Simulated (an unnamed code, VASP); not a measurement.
# ZnSnSb2 in two plane-wave programs

Wanted: the spread between two codes on one cell, functional and k mesh. The cell is taken from a series of runs on this material, whose earlier steps may have relaxed, scaled, displaced or heated it; both programs get it as it stands.

Method: plane waves, with VASP 6.6.1 beside it; PBE with D3(BJ), in the unnamed code.

### Step 1. Set-up

Symmetry: I-42d, No. 122, tetragonal system. Conventional cell: a = 6.312 Å, b = 6.312 Å, c = 12.686 Å, α = 90.00°, β = 90.00°, γ = 90.00°. Nearest to Zn lie 4 Sb at 2.65 Å. Nearest to Sn lie 4 Sb at 2.83 Å. Nearest to Sb lie 2 Zn at 2.65 Å and 2 Sn at 2.83 Å. Farther neighbours are not listed.

### Step 2. VASP: relaxation of cell and atoms, PBE with D3(BJ)

The relaxed volume is the usual yardstick between codes: in a stiff, nearly cubic crystal its relative difference is about their pressure difference at one cell divided by the bulk modulus.

Lines of VASP's logs that name or quote its potential files are left out.

Contents of INCAR:

```
SYSTEM = ZnSnSb2
PREC = Accurate
ENCUT = 500
EDIFF = 1E-07
NELM = 120
ISMEAR = 0
SIGMA = 0.1
LREAL = .FALSE.
ALGO = Normal
GGA = PE
IVDW = 12
NBANDS = 44
LORBIT = 11
LWAVE = .FALSE.
LCHARG = .FALSE.
ISIF = 3
IBRION = 2
NSW = 80
EDIFFG = -0.005
LASPH = .TRUE.
GGA_COMPAT = .FALSE.
NELMIN = 4
KPAR = 2
```

Contents of POSCAR:

```
ZnSnSb2
1.0
   -3.1561790000      3.1561790000      6.3430760000
    3.1561790000     -3.1561790000      6.3430760000
    3.1561790000      3.1561790000     -6.3430760000
Zn Sn Sb
2 2 4
Direct
    0.0000000000      0.0000000000      0.0000000000
    0.7500000000      0.2500000000      0.5000000000
    0.5000000000      0.5000000000      0.0000000000
    0.2500000000      0.7500000000      0.5000000000
    0.6508197491      0.6250000000      0.5258197491
    0.3750000000      0.9008197491      0.0258197491
    0.8750000000      0.3491802509      0.9741802509
    0.0991802509      0.1250000000      0.4741802509
```

Contents of KPOINTS:

```
Automatic mesh
0
Gamma
8 8 8
0 0 0
```

Potentials, in the order of the species: Zn, Sn_d and Sb (PBE family, release 64).

The run is started by

```
mpirun -np 2 vasp_std
```

Numbers of over 12 decimals in the logs are rounded to 6 here.

Output:

```text
[banner, memory and clock lines left out]
running    2 mpi-ranks, on    1 nodes
 distrk:  each k-point on    1 cores,    2 groups
 distr:  one band on    1 cores,    1 groups

 POSCAR found type information on POSCAR ZnSnSb
 POSCAR found :  3 types and       8 ions
 LDA part: xc-table for (Slater+PW92), standard interpolation
 POSCAR, INCAR and KPOINTS ok, starting setup
 FFT: planning ... GRIDC
 FFT: planning ... GRID_SOFT
 FFT: planning ... GRID
 WAVECAR not read
 entering main loop
       N       E                     dE             d eps       ncg     rms          rms(c)
DAV:   1     0.600802488531E+03    0.60080E+03   -0.30953E+04  5192   0.175E+03
DAV:   2     0.541581227638E+02   -0.54664E+03   -0.53581E+03  5280   0.443E+02
DAV:   3    -0.235352857873E+02   -0.77693E+02   -0.75976E+02  5860   0.163E+02
DAV:   4    -0.272578846683E+02   -0.37226E+01   -0.37030E+01  6160   0.366E+01
DAV:   5    -0.273422442245E+02   -0.84360E-01   -0.84312E-01  6656   0.597E+00    0.697E+00
DAV:   6    -0.269626885058E+02    0.37956E+00   -0.16172E+00  6196   0.181E+01    0.453E+00
DAV:   7    -0.269273603459E+02    0.35328E-01   -0.44748E-01  6176   0.479E+00    0.200E+00
DAV:   8    -0.269274934390E+02   -0.13309E-03   -0.37967E-02  6256   0.117E+00    0.443E-01
DAV:   9    -0.269285361063E+02   -0.10427E-02   -0.78555E-03  6704   0.606E-01    0.144E-01
DAV:  10    -0.269290458156E+02   -0.50971E-03   -0.14183E-03  5620   0.256E-01    0.614E-02
DAV:  11    -0.269291752751E+02   -0.12946E-03   -0.23916E-04  6064   0.133E-01    0.213E-02
DAV:  12    -0.269292627536E+02   -0.87478E-04   -0.17965E-04  5500   0.855E-02    0.127E-02
DAV:  13    -0.269292628802E+02   -0.12658E-06   -0.10798E-05  5868   0.360E-02    0.819E-03
DAV:  14    -0.269292635292E+02   -0.64899E-06   -0.29999E-06  5524   0.910E-03    0.229E-03
DAV:  15    -0.269292639921E+02   -0.46293E-06   -0.77574E-07  5104   0.468E-03    0.799E-04
DAV:  16    -0.269292641640E+02   -0.17186E-06   -0.61817E-08  3320   0.157E-03    0.107E-03
DAV:  17    -0.269292641486E+02    0.15354E-07   -0.14368E-08  3012   0.803E-04
   1 F= -.29682044E+02 E0= -.29681777E+02  d E =-.296820E+02
[...]
2 F= -.29685336E+02 E0= -.29685080E+02  d E =-.329178E-02
[...]
3 F= -.29685367E+02 E0= -.29685110E+02  d E =-.332334E-02
[...]
4 F= -.29686080E+02 E0= -.29685816E+02  d E =-.712722E-03
[...]
5 F= -.29686400E+02 E0= -.29686126E+02  d E =-.103279E-02
 curvature:  -1.26 expect dE=-0.194E-04 dE for cont linesearch -0.573E-08
 trial: gam=-0.00111 g(F)=  0.769E-07 g(S)=  0.153E-04 ort = 0.218E-05 (trialstep = 0.123E+01)
 search vector abs. value=  0.153E-04
 bond charge predicted
       N       E                     dE             d eps       ncg     rms          rms(c)
DAV:   1    -0.269061790307E+02   -0.75948E-03   -0.18081E-03  5992   0.342E-01    0.560E-02
DAV:   2    -0.269061349417E+02    0.44089E-04   -0.19582E-04  6072   0.198E-01    0.288E-02
DAV:   3    -0.269061183938E+02    0.16548E-04   -0.18637E-05  6396   0.497E-02    0.120E-02
DAV:   4    -0.269061144752E+02    0.39186E-05   -0.61556E-06  7112   0.203E-02    0.260E-03
DAV:   5    -0.269061142200E+02    0.25516E-06   -0.15858E-06  5540   0.126E-02    0.136E-03
DAV:   6    -0.269061141443E+02    0.75674E-07   -0.25023E-07  4040   0.559E-03
   6 F= -.29686412E+02 E0= -.29686137E+02  d E =-.120299E-04
 trial-energy change:   -0.000012  1 .order   -0.000014   -0.000019   -0.000010
 step:   2.5986(harm=  2.5986)  dis= 0.00007  next Energy=   -29.686420 (dE=-0.199E-04)
 reached required accuracy - stopping structural energy minimisation
```

From OUTCAR (step 2):

```text
ion  position               nearest neighbor table
   1  0.000  0.000  0.000-   5 2.65   6 2.65   7 2.65   8 2.65
   2  0.750  0.250  0.500-   6 2.65   5 2.65   7 2.65   8 2.65
   3  0.500  0.500  0.000-   5 2.83   6 2.83   7 2.83   8 2.83
   4  0.250  0.750  0.500-   6 2.83   5 2.83   8 2.83   7 2.83
   5  0.651  0.625  0.526-   1 2.65   2 2.65   4 2.83   3 2.83
   6  0.375  0.901  0.026-   2 2.65   1 2.65   3 2.83   4 2.83
   7  0.875  0.349  0.974-   1 2.65   2 2.65   4 2.83   3 2.83
   8  0.099  0.125  0.474-   1 2.65   2 2.65   3 2.83   4 2.83

  LATTYP: Found a body centered tetragonal cell.
 ALAT       =     6.3123580000
 C/A-ratio  =     2.0097326546

 Subroutine GETGRP returns: Found  8 space group operations
 (whereof  4 operations were pure point group operations)

The static configuration has the point symmetry S_4 .
 The point group associated with its full space group is D_2d.

 Found     59 irreducible k-points:

   k-points           NKPTS =     59   k-points in BZ     NKDIM =     59   number of bands    NBANDS=     44

   dimension x,y,z NGX =    60 NGY =   60 NGZ =   60
   dimension x,y,z NGXF=   120 NGYF=  120 NGZF=  120

   ENCUT  =  500.0 eV  36.75 Ry    6.06 a.u.  14.14 14.14 14.14*2*pi/ulx,y,z

   NELECT =      72.0000    total number of electrons

 k-points in reciprocal lattice and weights: Automatic mesh
   0.00000000  0.00000000  0.00000000       0.002
   0.12500000 -0.00000000  0.00000000       0.016
   0.25000000 -0.00000000  0.00000000       0.016
   0.37500000  0.00000000  0.00000000       0.016
   0.50000000 -0.00000000  0.00000000       0.008
   0.12500000  0.12500000  0.00000000       0.016
   0.25000000  0.12500000  0.00000000       0.031
   0.37500000  0.12500000  0.00000000       0.031
   0.50000000  0.12500000  0.00000000       0.031
[...]
-0.37500000 -0.37500000  0.37500000       0.004
   0.50000000  0.50000000  0.50000000       0.002

 Edisp (eV)   -2.78098

 average (electrostatic) potential at core
       1 -34.9030       2 -34.9030       3-102.6379       4-102.6379       5 -87.8535
       6 -87.8535       7 -87.8535       8 -87.8535

 E-fermi :   4.8119

 k-point     1 :       0.0000    0.0000    0.0000
  band No.  band energies     occupation
    ...
     33       2.3453      2.00000
     34       4.5972      1.99760
     35       4.7595      1.54092
     36       4.7697      1.44885
     37       4.7697      1.44885
     38       5.4726      0.00000
     39       5.7925      0.00000
     40       7.1052      0.00000
     41       7.1264      0.00000
     42       7.1264      0.00000
    ...

 k-point     2 :       0.1250   -0.0000    0.0000
  band No.  band energies     occupation
    ...
     32       2.3069      2.00000
     33       2.3552      2.00000
     34       3.6042      2.00000
     35       4.5064      1.99998
     36       4.6385      1.98580
     37       5.5671      0.00000
     38       5.6936      0.00000
     39       6.0520      0.00000
     40       7.0168      0.00000
     41       7.0986      0.00000
    ...

 k-point     3 :       0.2500   -0.0000    0.0000
  band No.  band energies     occupation
    ...
     32       2.4224      2.00000
     33       2.5030      2.00000
     34       2.7962      2.00000
     35       3.9158      2.00000
     36       4.3449      2.00000
     37       6.0128      0.00000
     38       6.1549      0.00000
     39       6.5978      0.00000
     40       6.8278      0.00000
     41       6.9131      0.00000
    ...

 Edisp (eV)   -2.78030

  Total      -0.01355    -0.01355     0.02202     0.00000    -0.00000     0.00000
  in kB      -0.08663    -0.08663     0.14084     0.00000    -0.00000     0.00000
  external pressure =       -0.01 kB  Pullay stress =        0.00 kB

  energy-cutoff  :      500.00
  volume of cell :      250.53
      direct lattice vectors                 reciprocal lattice vectors
    -3.147362349  3.147362349  6.322682405     0.000000000  0.158863183  0.079080360
     3.147362349 -3.147362349  6.322682405     0.158863183  0.000000000  0.079080360
     3.147362349  3.147362349 -6.322682405     0.158863183  0.158863183  0.000000000

 POSITION                                       TOTAL-FORCE (eV/Angst)
 -----------------------------------------------------------------------------------
     -3.14736      3.14736      6.32268        -0.000000     -0.000000     -0.000000
      0.00000      3.14736      3.16134        -0.000000     -0.000000      0.000000
      0.00000      0.00000      6.32268        -0.000000     -0.000000      0.000000
      3.14736      0.00000      3.16134         0.000000     -0.000000      0.000000
      1.57368      1.74743      4.74201         0.000000      0.000647     -0.000000
      1.74743     -1.57368      7.90335         0.000647     -0.000000     -0.000000
      1.39993      4.72104      1.58067        -0.000647     -0.000000     -0.000000
      1.57368      1.39993     -1.58067         0.000000     -0.000647     -0.000000
 -----------------------------------------------------------------------------------
    total drift:                                0.000001      0.000001      0.000001

  FREE ENERGIE OF THE ION-ELECTRON SYSTEM (eV)
  ---------------------------------------------------
  free  energy   TOTEN  =       -29.6864118852 eV

  energy  without entropy=      -29.6858630843  energy(sigma->0) =      -29.68613748

 reached required accuracy - stopping structural energy minimisation

 total charge
# of ion       s       p       d       tot
------------------------------------------
    1        0.595   0.469   9.731  10.795
    2        0.595   0.469   9.731  10.795
    3        1.164   1.135   9.985  12.284
    4        1.164   1.135   9.985  12.284
    5        1.148   1.299   0.025   2.473
    6        1.148   1.299   0.025   2.473
    7        1.148   1.299   0.025   2.473
    8        1.148   1.299   0.025   2.473
--------------------------------------------------
tot          8.108   8.405  39.535  56.048

[... 3 further parts left out ...]
```

### Step 3. The unnamed code: relaxation of cell and atoms, PBE with D3(BJ)

The unnamed code runs on its default PAW (the set named soft_2) files.

The same cell, functional, mesh and smearing now go to the unnamed code, which takes its cutoff from its data sets.

Contents of input.yaml:

```yaml
crystal:
  lattice:
    - [-3.1561785708, 3.1561785708, 6.3430764021]
    - [3.1561785708, -3.1561785708, 6.3430764021]
    - [3.1561785708, 3.1561785708, -6.3430764021]
  atoms:
    - { symbol: Zn, position: [0.0, 0.0, 0.0] }
    - { symbol: Zn, position: [0.75, 0.25, 0.5] }
    - { symbol: Sn, position: [0.5, 0.5, 0.0] }
    - { symbol: Sn, position: [0.25, 0.75, 0.5] }
    - { symbol: Sb, position: [0.65081975, 0.625, 0.52581975] }
    - { symbol: Sb, position: [0.375, 0.90081975, 0.02581975] }
    - { symbol: Sb, position: [0.875, 0.34918025, 0.97418025] }
    - { symbol: Sb, position: [0.09918025, 0.125, 0.47418025] }
kpoints:
  mp_grid: { grid: [8, 8, 8] }
hamiltonian:
  xc: pbe
  dispersion: d3bj
scf:
  occupations: { method: gaussian, width: 0.1 }
output:
  forces: true
  stress: true
  eigenvalues: true
relax:
  adjacent_minimum: "off"
  f_tol: 0.005
  max_steps: 60
  cell: { stress_tol: 0.03 }
```

The run is started by

```
dft run input.yaml --threads 8 --pin off --max-ram 16384MiB --backend cpu --events-out ev --progress --plain --runs-dir out
```

Output:

```text
Engine: dft, aarch64-unknown-linux-gnu
Pseudopotentials: kind: paw
Pseudopotential: Zn, paw, valence charge 12, recommended cutoff 420 eV (normal), Zn.paw
Pseudopotential: Sn, paw, valence charge 14, recommended cutoff 420 eV (normal), Sn.paw
Pseudopotential: Sb, paw, valence charge 15, recommended cutoff 420 eV (normal), Sb.paw
Functional definition: PBE
  parameter kappa = 0.804
  parameter beta = 0.066725
  exchange = pbe_x(kappa = kappa, mu = beta*pi^2/3)
  correlation = pbe_c(beta = beta)
Crystal: 8 atoms, lattice volume = 252.745 Å³
Basis set: ecut = 420 eV, 4941 PW (Γ), exchange–correlation on 108×108×108 points (8 copies of the dense FFT grid, shifted against one another)
Bands: 68, of which v1, the nominal top of the filled ones, is band 56 counted from 1 (55 counted from 0)
Symmetry: 8 space group operations
Space group: I-42d (ITA 122), of the structure as read, at distance tolerance 6.3e-5 Å
k-points: 59 of 512 (time reversal used)
Non-local potential: Zn, projectors of the file, l = 0: 2, l = 1: 2, l = 2: 3, l = 3: 1
Non-local potential: Sn, projectors of the file, l = 0: 2, l = 1: 2, l = 2: 2, l = 3: 2
Non-local potential: Sb, projectors of the file, l = 0: 2, l = 1: 2, l = 2: 2, l = 3: 2
PAW form: soft (Blöchl's): semilocal exchange-correlation on the pseudo side does not see the compensation charge
PAW one-centre angular grid: Zn, 590 points (default); XC on 64 Gauss nodes
PAW one-centre angular grid: Sn, 590 points (default); XC on 64 Gauss nodes
PAW one-centre angular grid: Sb, 590 points (default); XC on 64 Gauss nodes
Initial density: superposition of atomic densities (neutral atoms: chi_scale 0, normalization atom), corrected by the library's trained network
Initial wavefunctions: pseudopotential atomic-orbital guess
Functional: x = pbe(κ = 0.804, μ = 0.219515), c = pbe(β = 0.066725)
SCF iter   1: F=—  HF=-44627.672991 eV  |F-HF|=—  |Δ(HF+E_count)|=         —  Δρ=9.59e-4  dr2=2.44e-3  ethr=1.77e-3  ⟨swp⟩=7.9  Hψ=17147  notcnv=0  defer=3
preconditioner: auto → Resta (q_TF=auto, 2.382 Å⁻¹)  ε∞=4.7  [insulator: Δε(μ)=0.187 eV  Ē_g=8.788 eV  σ=0.100 eV  W_gap=0.72  n_scr=60 (ndim 8)  ℏωp=16.8 eV  f_vac=0.091  D(μ)=0.10/eV (n_scr^D=0)  ε∞_Penn≈4.7]
SCF iter   2: F=—  HF=-44627.669425 eV  |F-HF|=—  |Δ(HF+E_count)|=   3.57e-3  Δρ=5.33e-4  dr2=1.22e-3  ethr=2.18e-6  ⟨swp⟩=2.9  Hψ=8127  notcnv=0  defer=4
SCF iter   3: F=—  HF=-44627.669378 eV  |F-HF|=—  |Δ(HF+E_count)|=   4.79e-5  Δρ=3.00e-4  dr2=3.16e-4  ethr=1.09e-6  ⟨swp⟩=3.0  Hψ=7019  notcnv=0  defer=4
SCF iter   4: F=—  HF=-44627.669503 eV  |F-HF|=—  |Δ(HF+E_count)|=   1.25e-4  Δρ=2.50e-4  dr2=1.06e-4  ethr=2.82e-7  ⟨swp⟩=3.0  Hψ=7074  notcnv=0  defer=4
SCF iter   5: F=—  HF=-44627.669484 eV  |F-HF|=—  |Δ(HF+E_count)|=   1.87e-5  Δρ=9.26e-5  dr2=2.55e-5  ethr=9.48e-8  ⟨swp⟩=2.0  Hψ=5123  notcnv=0  defer=4
SCF iter   6: F=—  HF=-44627.669526 eV  |F-HF|=—  |Δ(HF+E_count)|=   4.19e-5  Δρ=3.06e-5  dr2=3.30e-6  ethr=2.27e-8  ⟨swp⟩=2.0  Hψ=5839  notcnv=0  defer=4
SCF iter   7: F=-44627.669527 eV  HF=-44627.669527 eV  |F-HF|=9.60e-8  |Δ(HF+E_count)|=   1.16e-6  Δρ=4.35e-6  dr2=6.73e-8  ethr=8.93e-11  ⟨swp⟩=9.3  Hψ=21674  notcnv=0
SCF 1 converged in 7 iterations: F = -44627.669527 eV  dr2 = 6.73e-8
  greatest PAW one-centre occupation: 0.996 electrons in one spin orbital (limit 2), on the Sb atom at site 7 (counted from 0), in its partial waves of l = 2
relax step   1: F+E_penalty+E_count = -44627.66952735 eV  Δ(F+E_penalty+E_count) = +0.000e0 eV  max|allowed force component| = 7.117e-2 eV/Å  Δτ_max = 0.0000 Å  P = -0.413 GPa  Ω = 252.745 Å³  (7 SCF iters, dr2 threshold 1.00e-7 eV, accepted)
[...]
relax step   4: F+E_penalty+E_count = -44627.67497104 eV  Δ(F+E_penalty+E_count) = +3.369e-5 eV  max|allowed force component| = 4.269e-3 eV/Å  Δτ_max = 0.0012 Å  P = -0.019 GPa  Ω = 250.337 Å³  energy of the carried Pulay correction = +5.811e-4 eV  (6 SCF iters, dr2 threshold 2.46e-9 eV, accepted)
[...]
relax step   5: F+E_penalty+E_count = -44627.67438422 eV  Δ(F+E_penalty+E_count) = +5.868e-4 eV  max|allowed force component| = 4.263e-3 eV/Å  Δτ_max = 0.0000 Å  P = -0.018 GPa  Ω = 250.337 Å³  stress off target by 1.96e-2 GPa  SCF on the basis re-selected at this cell (its energy is not comparable with the rows above)  (6 SCF iters)
basis re-selected at this cell: Δ(F+E_penalty+E_count) = +5.868e-4 eV, ΔP = +0.001 GPa vs the last step (what re-selecting the basis moved, of the pressure what is left beyond the Pulay correction that the steps carried, after the strain that the cell walked since its last selection, with what the two solves' SCF thresholds leave and, on support functions, any second-order correction that the steps lacked; it is no m [...]
SCF converged after 6 iterations
Free energy (F): -44627.674384 eV
Harris-Foulkes:  -44627.674384 eV  (|F-HF|=2.91e-11)
Internal energy: -44627.673853 eV  (E = F + TS)
E sigma→0 (E₀):  -44627.674119 eV
Entropy (-TS):   -0.000531 eV (-0.066 meV/atom)
Fermi energy:    7.725229 eV
--- Per-component energies (eV) ---
  E_band       = -1028.881309
  E_kinetic    = 1465.471948
  E_local      = -13415.740644  (includes V_loc(G=0)·N_el)
  E_nonlocal   = 2610.924132
  E_hartree    = 6238.810438
  E_xc         = -1591.869324
  E_vxc        = -679.475715  (∫ρ·V_xc dr)
  E_paw        = -30232.909135  (= ΣΔE_a)
  E_vpaw       = -3487.681218  (= ΣTr[D̂ρ^β])
  E_aug_tail   = -0.000728  (compensation charges beyond the density's cutoff)
  E_ewald      = -9699.577086
  E_disp       = -2.783454  (pairwise vdW)
  E_smearing   = -0.000531  (= −TS)
  E_closure    = 0.000000  (closes the sum)
  Σ components = -44627.674384   (vs F -44627.674384, Δ=0.00e0)
--- Forces (eV/Å), atoms counted from 1 ---
  atom   1  Zn    -0.00000000    -0.00000000     0.00000000
  atom   2  Zn    -0.00000000    -0.00000000     0.00000000
  atom   3  Sn    -0.00000000     0.00000000     0.00000000
  atom   4  Sn    -0.00000000     0.00000000     0.00000000
  atom   5  Sb     0.00000000    -0.00426287     0.00000000
  atom   6  Sb    -0.00426287    -0.00000000    -0.00000000
  atom   7  Sb     0.00426287    -0.00000000    -0.00000000
  atom   8  Sb     0.00000000     0.00426287    -0.00000000
  max |Σ_I F_I| component: 9.71e-17 eV/Å
--- Stress (GPa, compression-positive) ---
       -0.019639      -0.000000      -0.000000
       -0.000000      -0.019639       0.000000
       -0.000000       0.000000      -0.015602
  P = ⅓ Tr σ = -0.0183 GPa (-0.183 kbar)
--- Band table (eV; the first three rows and the last of 59) ---
  k-point 0: bands = [... 52 lower, 5.2583, 7.5180, 7.6698, 7.6828, 7.6828, 8.3904, 8.7147, 10.0264, ... 8 higher]
  k-point 1: bands = [... 52 lower, 5.4197, 6.1965, 7.2638, 7.6210, 8.5522, 8.5718, 9.3599, 10.0781, ... 8 higher]
  k-point 2: bands = [... 52 lower, 5.7520, 5.9225, 6.4267, 7.4252, 8.7008, 8.8611, 9.8693, 10.1062, ... 8 higher]
  k-point 58: bands = [... 52 lower, 5.9603, 5.9603, 6.3131, 6.3131, 8.1682, 8.1682, 8.7351, 8.7351, ... 8 higher]
--- Relaxed structure (4 steps of the walk, 4 accepted, 1 SCFs on fresh bases) ---
  F+E_penalty+E_count = -44627.67438422 eV   max|allowed force component| = 4.263e-3 eV/Å   (the final SCF, on the basis selected at the relaxed cell)
  cell:  # Å, volume = 250.3375 Å³
    - [-3.145707, 3.145707, 6.324544]
    - [3.145707, -3.145707, 6.324544]
    - [3.145707, 3.145707, -6.324544]
  atoms:
    - { symbol: Zn, position: [0, 0, 0] }
    - { symbol: Zn, position: [0.75, 0.25, 0.500000] }
    - { symbol: Sn, position: [0.5, 0.5, 0] }
    - { symbol: Sn, position: [0.25, 0.75, 0.500000] }
    - { symbol: Sb, position: [0.652691, 0.625000, 0.527691] }
    - { symbol: Sb, position: [0.375000, 0.902691, 0.027691] }
    - { symbol: Sb, position: [0.875, 0.347309, 0.972309] }
    - { symbol: Sb, position: [0.097309, 0.125000, 0.472309] }
```

Run time: 76 s. Hardware: 8 threads of Arm Neoverse V2, shared host; peak memory 1.5 GiB.

### Step 4. Differences

Known differences besides the potentials themselves: the data sets hold 112 valence electrons in the unnamed code (on its default PAW (the set named soft_2) files) and 72 in VASP; the cutoff is 420 eV in the unnamed code and 500 eV in VASP; the unnamed code adds a Pulay correction to the stress that steers its cell, VASP none. Total energies have different zeros and are not compared.

The two programs side by side:

| quantity | unnamed code | VASP | difference |
| --- | --- | --- | --- |
| volume (Å³) | 250.34 | 250.53 | -0.08 % |
| edge a after relaxation, in the typed setting (Å) | 7.732 | 7.732 | +0.00 % |

### Step 5. Results

```
difference in volume (relaxation of cell and atoms, PBE with D3(BJ)) : -0.076 %
```

What this shows: The difference in volume is -0.076 % (relaxation of cell and atoms, PBE with D3(BJ)), within the 1.2 % picked in this series as the mark of a large difference, as far as the stopping tolerances let one tell. The data sets hold unlike numbers of valence electrons (112 in the unnamed code and 72 in VASP), so part of the differences may come from the potentials. Such differences can come from data sets, numerical settings and the points named under the comparisons, not from the functional's error against experiment.

[Lines on the potential files, build, host, timing and source positions are cut from VASP's logs without a mark.]

[Logs are printed without paths, hosts, clocks, repeated set-up lines and the standing remarks that a program may print on its own settings, such as how far it seeks lower states.]

[Hosts, paths, dates, database ids (printed as entryN), source tags and the programs' standing remarks are cut or masked in the printed files.]

[VASP runs that did not converge can be left out without a line of their own.]
